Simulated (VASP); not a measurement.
# SnSe2: molecular dynamics, part 3 of 5

How do the atoms of SnSe2 move at these temperatures? The start is a cell from a database of measured crystal structures.

VASP 6.6.1; PBE; plane waves and PAW (Sn, Se).

So far. Step 2 (Relax the host): An edge changed by 14 % against the database cell. Without a dispersion term, weakly bound directions of a crystal swell by this much or more. Step 3 (Relax the host again, on a new basis): The start already met the threshold, so nothing moved.

## 4. Molecular dynamics, ensemble langevin, n steps 150 (continued)

The trajectory, sampled:

| time (fs) | T (K) | potential (meV/atom) |
| --- | --- | --- |
| 2.0 | 1986 | 0.0 |
| 22.0 | 1550 | 55.1 |
| 42.0 | 1046 | 135.9 |
| 62.0 | 1172 | 170.0 |
| 82.0 | 1553 | 155.9 |
| 102.0 | 1325 | 184.0 |
| 122.0 | 1369 | 200.9 |
| 142.0 | 1902 | 203.9 |
| 160.0 | 1854 | 243.5 |
| 180.0 | 1951 | 256.7 |
| 200.0 | 1609 | 267.8 |
| 220.0 | 1458 | 279.5 |
| 240.0 | 1627 | 267.8 |
| 260.0 | 1704 | 261.1 |
| 280.0 | 1585 | 272.6 |
| 300.0 | 1644 | 303.6 |

Mean square displacement at the end: Sn 0.27 Å², Se 0.65 Å².

Positions (Å) and forces (eV/Å) at 300.0 fs:

```xyz
36
Lattice="-5.813 3.356 7.004 5.813 -3.356 7.004 5.813 10.068 -21.011" Properties=species:S:1:pos:R:3:forces:R:3 pbc="T T T"
Sn    5.937    9.548   -7.385    0.474    1.344   -0.063
Sn    0.330    0.247    6.472    0.361   -0.312   -0.753
Sn    3.822   -0.379    6.210    0.023   -0.124    0.330
Sn   -2.104    3.083    7.077    0.550    0.131   -0.077
Sn    2.094    3.462   -6.395   -0.844   -0.397   -1.088
Sn    2.273    3.019   -0.326    0.039    0.264    0.051
Sn    5.861    2.950   -0.150    0.573    0.234    0.336
Sn    0.387    6.527   -0.080   -1.229   -1.104   -0.921
Sn    3.856    6.905  -13.716    0.450   -0.481   -0.197
Sn    4.335    6.513   -6.660   -1.453   -0.331   -0.236
Sn    7.708    6.477   -6.941    1.986   -0.410    1.092
Sn    7.433    6.831  -13.675    0.171   -1.149   -0.601
Se    2.634    2.370    4.928    0.028   -1.026    0.159
Se   -3.683    4.184    4.912   -0.612   -0.601    1.018
Se   -0.004    3.786    5.462    0.002    0.502    0.393
Se    0.488    5.479   -3.042    0.164    0.113    0.219
Se    4.273    3.846   -1.961   -0.729    0.492    0.099
Se    3.306    4.591   -9.102    0.476    0.648    0.337
Se    7.820    4.311   -8.868    0.052   -0.163   -0.070
Se    1.987    7.866   -8.340    0.192   -0.783    0.265
Se    6.010    7.210   -8.606   -0.560    0.430   -1.565
Se    0.357   10.820   -8.967   -0.520    0.563    0.942
Se    3.652   10.173   -8.656    0.069    1.217   -0.430
Se    4.185   10.883  -16.255   -0.676    0.336    0.638
Se   -0.983    1.020    1.646    0.108    0.308    0.181
Se    0.397    1.860    8.725   -0.692    0.777   -0.043
Se    4.073    2.573   -5.165    0.857   -1.137   -0.063
Se    4.173    2.111    1.818   -0.327   -0.293   -0.781
Se    2.290    5.535   -4.914   -0.624    1.000    0.673
Se    1.490    5.149    1.790    1.105   -0.165   -0.358
Se   -0.168    8.932   -5.252   -0.017   -0.551    0.291
Se    6.057    4.925   -5.226    0.400    1.426    0.525
Se    4.670    9.366  -12.316    0.275   -0.738   -0.133
Se    4.016    8.696   -5.097   -0.391    0.605    0.296
Se   -3.965    2.295    8.951   -0.044   -0.489   -0.989
Se    7.192    8.968  -12.127    0.354   -0.142    0.538
```

Numbers from this step:

```
electronic cycles                          : 630
electrons                                  : 192
mean temperature over the second half      : 1712 K
mean potential energy over the second half : -3.693 eV/atom
```

Second half of the stage. Pair distribution g(r) against r; read off at these points:

| r (Å) | Se-Se | Se-Sn | Sn-Sn |
| --- | --- | --- | --- |
| 0.04 | 0 | 0 | 0 |
| 0.30 | 0 | 0 | 0 |
| 0.64 | 0 | 0 | 0 |
| 0.90 | 0 | 0 | 0 |
| 1.16 | 0 | 0 | 0 |
| 1.41 | 0 | 0 | 0 |
| 1.76 | 0 | 0 | 0 |
| 2.01 | 0 | 0 | 0 |
| 2.27 | 0.126 | 0 | 0 |
| 2.61 | 0.109 | 3.85 | 0 |
| 2.87 | 0.214 | 3.82 | 0 |
| 3.13 | 0.578 | 1.95 | 0.417 |
| 3.39 | 1.15 | 0.218 | 0.453 |
| 3.73 | 1.87 | 0.207 | 3.31 |
| 3.99 | 2.21 | 0.251 | 2.85 |
| 4.07 | 2.27 | 0.431 | 2.28 |
| 4.24 | 1.68 | 0.654 | 2.27 |
| 4.33 | 2.26 | 0.44 | 2.12 |
| 4.59 | 0.899 | 0.745 | 0.176 |
| 4.84 | 0.376 | 0.866 | 0 |
| 5.10 | 0.332 | 0.998 | 0 |
| 5.36 | 0.569 | 0.892 | 0 |
| 5.53 | 1.06 | 1.18 | 0 |
| 5.70 | 0.876 | 1.33 | 0 |
| 5.96 | 0.58 | 1.61 | 0.209 |

Beyond half the shortest lattice vector, 4.9 Å, g(r) counts periodic images.

From every step, with the plain mean of all displacements taken off; figures from the saved frames alone differ a little. Mean square displacement against time:

| time (fs) | Sn (Å²) | Se (Å²) |
| --- | --- | --- |
| 10 | 0.0046 | 0.0057 |
| 20 | 0.0153 | 0.0209 |
| 30 | 0.0286 | 0.0418 |
| 40 | 0.0424 | 0.0639 |
| 50 | 0.0544 | 0.0855 |
| 60 | 0.0636 | 0.0993 |
| 70 | 0.0714 | 0.112 |
| 80 | 0.0817 | 0.123 |
| 90 | 0.0925 | 0.135 |
| 100 | 0.106 | 0.145 |
| 110 | 0.121 | 0.154 |
| 120 | 0.136 | 0.161 |
| 130 | 0.148 | 0.167 |
| 140 | 0.159 | 0.177 |
| 150 | 0.171 | 0.191 |
| 160 | 0.184 | 0.213 |
| 170 | 0.196 | 0.236 |
| 180 | 0.205 | 0.259 |
| 190 | 0.218 | 0.287 |
| 200 | 0.231 | 0.316 |
| 210 | 0.239 | 0.342 |
| 220 | 0.243 | 0.369 |
| 230 | 0.248 | 0.390 |
| 240 | 0.246 | 0.413 |
| 250 | 0.241 | 0.443 |
| 260 | 0.239 | 0.479 |
| 270 | 0.246 | 0.525 |
| 280 | 0.253 | 0.568 |
| 290 | 0.261 | 0.618 |

Wall times in the study that this comes from, which may hold more runs than are used here (VASP, PBE, SnSe2), all on 4 MPI ranks of AMD EPYC 9R45 (Zen 5), shared host:

| run | atoms | k-mesh | cutoff | runs | wall time |
| --- | --- | --- | --- | --- | --- |
| cell relaxation | 3 | 6×6×3 | 350 eV | 2 | 3.2 to 23 s each |
| dynamics of 150 steps | 36 | 1×1×1 | 220 eV | 1 | 9.4 min |
| dynamics of 200 steps | 36 | 1×1×1 | 220 eV | 1 | 13 min |

(Part 3 of 5 ends here.)

[Lines on the potential files, build, host, timing and source positions are cut from VASP's logs without a mark.]

[Logs are printed without paths, hosts, clocks, repeated set-up lines and the standing remarks that a program may print on its own settings, such as how far it seeks lower states.]

[Hosts, paths, dates, database ids (printed as entryN), source tags and the programs' standing remarks are cut or masked in the printed files.]

[Runs that stopped without an error message from VASP are left out.]
